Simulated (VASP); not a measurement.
# Al2P3H3O9 (P6_3/m) in VASP: electric field gradients with r2SCAN

Aim: the electric field gradients of Al2P3H3O9 with r2SCAN.

Everything below comes from runs of VASP 6.6.1. Logs are shortened: lines on timing, memory, paths and dates and some standing lists are left out, and cuts for length are marked.

## (1) The cell of the first run

It takes space group P6_3/m (No. 176, hexagonal). Conventional cell: a = 7.858 Å, b = 7.858 Å, c = 7.086 Å, α = 90.00°, β = 90.00°, γ = 120.00°. Al (site symmetry 3) has 6 O at 1.83 to 1.98 Å within 2.4 Å. H (site symmetry m) has 1 P at 1.40 Å within 1.9 Å. P (site symmetry m) has 1 H at 1.40 Å and 3 O at 1.52 to 1.56 Å within 1.9 Å. O (site symmetry 1) has 1 P at 1.52 Å and 1 Al at 1.83 Å within 2.0 Å. Within 2.1 Å of O (site symmetry m) lie 1 P at 1.56 Å and 2 Al at 1.98 Å.

## (2) Electric field gradients, r2SCAN

File POSCAR:

```
Al2P3H3O9
1.0
    7.8580000000      0.0000000000      0.0000000000
   -3.9290000000      6.8052276229      0.0000000000
    0.0000000000      0.0000000000      7.0860000000
Al H P O
4 6 6 18
Direct
    0.3333333333      0.6666666667      0.9452714243
    0.6666666667      0.3333333333      0.4452714243
    0.6666666667      0.3333333333      0.0547285757
    0.3333333333      0.6666666667      0.5547285757
    0.1742128710      0.1544328227      0.2500000000
    0.0197800483      0.1742128710      0.7500000000
    0.8455671773      0.0197800483      0.2500000000
    0.8257871290      0.8455671773      0.7500000000
    0.9802199517      0.8257871290      0.2500000000
    0.1544328227      0.9802199517      0.7500000000
    0.0500318912      0.6928280404      0.2500000000
    0.3572038509      0.0500318912      0.7500000000
    0.3071719596      0.3572038509      0.2500000000
    0.9499681088      0.3071719596      0.7500000000
    0.6427961491      0.9499681088      0.2500000000
    0.6928280404      0.6427961491      0.7500000000
    0.1684036457      0.7302368449      0.0694563971
    0.4381668008      0.1684036457      0.5694563971
    0.2697631551      0.4381668008      0.0694563971
    0.8315963543      0.2697631551      0.5694563971
    0.5618331992      0.8315963543      0.0694563971
    0.7302368449      0.5618331992      0.5694563971
    0.8315963543      0.2697631551      0.9305436029
    0.5618331992      0.8315963543      0.4305436029
    0.7302368449      0.5618331992      0.9305436029
    0.1684036457      0.7302368449      0.4305436029
    0.4381668008      0.1684036457      0.9305436029
    0.2697631551      0.4381668008      0.4305436029
    0.8661343073      0.4816944663      0.2500000000
    0.3844398410      0.8661343073      0.7500000000
    0.5183055337      0.3844398410      0.2500000000
    0.1338656927      0.5183055337      0.7500000000
    0.6155601590      0.1338656927      0.2500000000
    0.4816944663      0.6155601590      0.7500000000
```

File INCAR.step1:

```
PREC = Accurate
ENCUT = 520
ISMEAR = -1
SIGMA = 0.02
LREAL = Auto
LASPH = T
NELM = 100
NBANDS = 101
GGA = PE
ALGO = Normal
EDIFF = 1E-4
LWAVE = T
LCHARG = F
```

File INCAR.step2:

```
PREC = Accurate
ENCUT = 520
EDIFF = 1E-8
ISMEAR = -1
SIGMA = 0.02
LREAL = Auto
LASPH = T
NELM = 100
ALGO = Normal
ISIF = 2
LWAVE = F
LCHARG = F
METAGGA = R2SCAN
LMIXTAU = T
LEFG = T
NBANDS = 101
ISTART = 1
```

File KPOINTS:

```
regular mesh
0
Gamma
  4 4 3
```

Potentials or basis: VASP PAW PBE potentials, release 64 (Al, H, P, O).

Launch:

```
$ cat potpaw_PBE.64/Al/POTCAR potpaw_PBE.64/H/POTCAR potpaw_PBE.64/P/POTCAR potpaw_PBE.64/O/POTCAR > POTCAR
$ cp INCAR.step1 INCAR
$ mpirun -np 1 vasp_std > vasp.out
$ cp INCAR.step2 INCAR
$ mpirun -np 1 vasp_std > vasp.out
```

OUTCAR:

```text
PREC = Accurate
   ENCUT = 520
   EDIFF = 1E-8
   ISMEAR = -1
   LREAL = Auto
   LASPH = T
   NELM = 100
   ISIF = 2
   METAGGA = R2SCAN
   ISTART = 1

 ion  position               nearest neighbor table
   1  0.333  0.667  0.945-  17 1.83  21 1.83  19 1.83  30 1.98  32 1.98  34 1.98   4 2.77
   2  0.667  0.333  0.445-  20 1.83  18 1.83  22 1.83  33 1.98  29 1.98  31 1.98   3 2.77
   3  0.667  0.333  0.055-  23 1.83  27 1.83  25 1.83  33 1.98  29 1.98  31 1.98   2 2.77
   4  0.333  0.667  0.555-  26 1.83  24 1.83  28 1.83  30 1.98  32 1.98  34 1.98   1 2.77
   5  0.174  0.154  0.250-  13 1.40
   6  0.020  0.174  0.750-  14 1.40
   7  0.846  0.020  0.250-  15 1.40
   8  0.826  0.846  0.750-  16 1.40
   9  0.980  0.826  0.250-  11 1.40
  10  0.154  0.980  0.750-  12 1.40
  11  0.050  0.693  0.250-   9 1.40  17 1.52  26 1.52  29 1.56
  12  0.357  0.050  0.750-  10 1.40  18 1.52  27 1.52  30 1.56
  13  0.307  0.357  0.250-   5 1.40  19 1.52  28 1.52  31 1.56
  14  0.950  0.307  0.750-   6 1.40  20 1.52  23 1.52  32 1.56
  15  0.643  0.950  0.250-   7 1.40  21 1.52  24 1.52  33 1.56
  16  0.693  0.643  0.750-   8 1.40  22 1.52  25 1.52  34 1.56
  17  0.168  0.730  0.069-  11 1.52   1 1.83
  18  0.438  0.168  0.569-  12 1.52   2 1.83
  19  0.270  0.438  0.069-  13 1.52   1 1.83
  20  0.832  0.270  0.569-  14 1.52   2 1.83
  21  0.562  0.832  0.069-  15 1.52   1 1.83
  22  0.730  0.562  0.569-  16 1.52   2 1.83
  23  0.832  0.270  0.931-  14 1.52   3 1.83
  24  0.562  0.832  0.431-  15 1.52   4 1.83
  25  0.730  0.562  0.931-  16 1.52   3 1.83
  26  0.168  0.730  0.431-  11 1.52   4 1.83
  27  0.438  0.168  0.931-  12 1.52   3 1.83
  28  0.270  0.438  0.431-  13 1.52   4 1.83
  29  0.866  0.482  0.250-  11 1.56   3 1.98   2 1.98
  30  0.384  0.866  0.750-  12 1.56   4 1.98   1 1.98
  31  0.518  0.384  0.250-  13 1.56   3 1.98   2 1.98
  32  0.134  0.518  0.750-  14 1.56   4 1.98   1 1.98
  33  0.616  0.134  0.250-  15 1.56   3 1.98   2 1.98
  34  0.482  0.616  0.750-  16 1.56   4 1.98   1 1.98

  LATTYP: Found a hexagonal cell.
 ALAT       =     7.8580000000
 C/A-ratio  =     0.9017561721

  Lattice vectors:

 A1 = (   7.8580000000,   0.0000000000,   0.0000000000)
[... 976 lines left out ...]
 [bands above 90 left out]

------------------------ aborting loop because EDIFF is reached ----------------------------------------

  FORCE on cell =-STRESS in cart. coord.  units (eV):
  Direction    XX          YY          ZZ          XY          YZ          ZX
  --------------------------------------------------------------------------------------
  -------------------------------------------------------------------------------------
  Total       -9.6425740     -9.6425740     -9.0127115     -0.0000032      0.0000000      0.0000000
  in kB      -40.7706593    -40.7706593    -38.1074793     -0.0000136      0.0000000      0.0000000
  external PRESSURE =     -39.8829326 kB  Pullay stress =       0.0000000 kB

 VOLUME and BASIS-vectors are now :
 -----------------------------------------------------------------------------
  energy-cutoff  :      520.00
  volume of cell :      378.93
      direct lattice vectors                 reciprocal lattice vectors
     7.858000000  0.000000000  0.000000000     0.127258844  0.073472928  0.000000000
    -3.929000000  6.805227623  0.000000000     0.000000000  0.146945856  0.000000000
     0.000000000  0.000000000  7.086000000     0.000000000  0.000000000  0.141123342

 POSITION                                       TOTAL-FORCE (eV/Angst)
 -----------------------------------------------------------------------------------
     -0.00000      4.53682      6.69819        -0.000000     -0.000000     -0.086631
      3.92900      2.26841      3.15519        -0.000000     -0.000000     -0.086631
      3.92900      2.26841      0.38781        -0.000000     -0.000000      0.086631
     -0.00000      4.53682      3.93081        -0.000000     -0.000000      0.086631
      0.76220      1.05095      1.77150         0.095725      0.338124      0.000000
     -0.52905      1.18556      5.31450        -0.244962      0.251963      0.000000
[... 26 lines left out ...]
      4.31111      0.91099      1.77150         0.349195     -0.329174      0.000000
      1.36662      4.18903      5.31450         0.459671      0.137825      0.000000
 -----------------------------------------------------------------------------------
    total drift:                               -0.000003      0.000001     -0.000001

  FREE ENERGIE OF THE ION-ELECTRON SYSTEM (eV)
  ---------------------------------------------------
  free  energy   TOTEN  =      -285.9876259311 eV

  energy  without entropy=     -285.9876259311  energy(sigma->0) =     -285.98762593

 Electric field gradients (V/A^2)
---------------------------------------------------------------------
 ion       V_xx      V_yy      V_zz      V_xy      V_xz      V_yz
---------------------------------------------------------------------
   1      -1.088    -1.088     2.176     0.000    -0.000     0.000
   2      -1.088    -1.088     2.176     0.000     0.000    -0.000
   3      -1.088    -1.088     2.176     0.000    -0.000     0.000
   4      -1.088    -1.088     2.176     0.000     0.000    -0.000
   5      -7.493    15.922    -8.428     4.533     0.000     0.000
   6       6.143     2.285    -8.428   -12.405     0.000    -0.000
[... 26 lines left out ...]
  33     -23.355    49.513   -26.158   -77.040    -0.000    -0.000
  34      98.014   -71.856   -26.158     6.966    -0.000     0.000
---------------------------------------------------------------------

 Electric field gradients after diagonalization (V/A^2)
 (convention: |V_zz| > |V_xx| > |V_yy|)
----------------------------------------------------------------------
 ion       V_xx      V_yy      V_zz     asymmetry (V_yy - V_xx)/ V_zz
----------------------------------------------------------------------
   1      -1.088    -1.088     2.176       0.000
   2      -1.088    -1.088     2.176       0.000
   3      -1.088    -1.088     2.176       0.000
   4      -1.088    -1.088     2.176       0.000
   5      -8.428    -8.340    16.769       0.005
   6      -8.428    -8.340    16.768       0.005
[... 26 lines left out ...]
  33     -72.142   -26.158    98.300       0.468
  34     -72.142   -26.158    98.300       0.468
----------------------------------------------------------------------

           NMR quadrupolar parameters

 Cq : quadrupolar parameter    Cq=e*Q*V_zz/h
 eta: asymmetry parameters     (V_yy - V_xx)/ V_zz
 Q  : nuclear electric quadrupole moment in mb (millibarn)
----------------------------------------------------------------------
 ion       Cq(MHz)       eta       Q (mb)
----------------------------------------------------------------------
   1       0.005       0.000       1.000
   2       0.005       0.000       1.000
   3       0.005       0.000       1.000
   4       0.005       0.000       1.000
   5       0.041       0.005       1.000
   6       0.041       0.005       1.000
[... 26 lines left out ...]
  33       0.238       0.468       1.000
  34       0.238       0.468       1.000
----------------------------------------------------------------------
```

It took 15 min on 1 thread of Intel Xeon 6975P-C (Granite Rapids), shared host; peak memory 0.61 GiB.

Results:

```
Free energy                             : -285.9876 eV
Pressure                                : -4.0 GPa
Largest force                           : 0.591 eV/Å
Band gap on the k mesh                  : 7.03 eV
Largest electric field gradient by atom : Al +2.2; H +16.8; P -28.9; O +96.0, +98.3 (each value once) V/Å²
```

Forces in eV/Å, atoms in the order of the input:
```
Al   0.000  0.000 -0.087
Al   0.000  0.000 -0.087
Al   0.000  0.000  0.087
Al   0.000  0.000  0.087
H    0.096  0.338  0.000
H   -0.245  0.252  0.000
H   -0.341 -0.086  0.000
H   -0.096 -0.338  0.000
H    0.245 -0.252  0.000
H    0.341  0.086  0.000
P    0.156 -0.182  0.000
P    0.236  0.044  0.000
P    0.080  0.227  0.000
P   -0.156  0.182  0.000
P   -0.236 -0.044  0.000
P   -0.080 -0.227  0.000
O   -0.126 -0.212  0.537
O    0.121 -0.215  0.537
O    0.247 -0.003  0.537
O    0.126  0.212  0.537
O   -0.121  0.215  0.537
O   -0.247  0.003  0.537
O    0.126  0.212 -0.537
O   -0.121  0.215 -0.537
O   -0.247  0.003 -0.537
O   -0.126 -0.212 -0.537
O    0.121 -0.215 -0.537
O    0.247 -0.003 -0.537
O    0.110  0.467  0.000
O   -0.349  0.329  0.000
O   -0.460 -0.138  0.000
O   -0.110 -0.467  0.000
O    0.349 -0.329  0.000
O    0.460  0.138  0.000
```

Stress tensor (GPa, compression positive):
```
-4.08  0.00  0.00
 0.00 -4.08  0.00
 0.00  0.00 -3.81
```

Electric field gradients, principal values (V/Å²):
```tsv
atom	least	middle	greatest (by size)
1 Al	-1.088	-1.088	2.176
2 Al	-1.088	-1.088	2.176
3 Al	-1.088	-1.088	2.176
4 Al	-1.088	-1.088	2.176
5 H	-8.340	-8.428	16.769
6 H	-8.340	-8.428	16.768
7 H	-8.341	-8.428	16.768
8 H	-8.340	-8.428	16.769
9 H	-8.340	-8.428	16.768
10 H	-8.341	-8.428	16.768
11 P	4.472	24.395	-28.867
12 P	4.472	24.394	-28.866
13 P	4.472	24.395	-28.866
14 P	4.472	24.395	-28.867
15 P	4.472	24.394	-28.866
16 P	4.472	24.395	-28.866
17 O	-35.954	-60.065	96.019
18 O	-35.955	-60.063	96.018
19 O	-35.956	-60.063	96.019
20 O	-35.954	-60.065	96.019
21 O	-35.955	-60.063	96.018
22 O	-35.956	-60.063	96.019
23 O	-35.954	-60.065	96.019
24 O	-35.955	-60.063	96.018
25 O	-35.956	-60.063	96.019
26 O	-35.954	-60.065	96.019
27 O	-35.955	-60.063	96.018
28 O	-35.956	-60.063	96.019
29 O	-26.158	-72.141	98.299
30 O	-26.158	-72.142	98.300
31 O	-26.158	-72.142	98.300
32 O	-26.158	-72.141	98.299
33 O	-26.158	-72.142	98.300
34 O	-26.158	-72.142	98.300
```

Caveat: the cell stands under tension; without QUAD_EFG the Cq values of the log hold for a quadrupole moment of 1 mb, not for the nuclei; the PAW data sets were made with another functional, which shifts forces and pressure a little. A k mesh can miss the band edges.
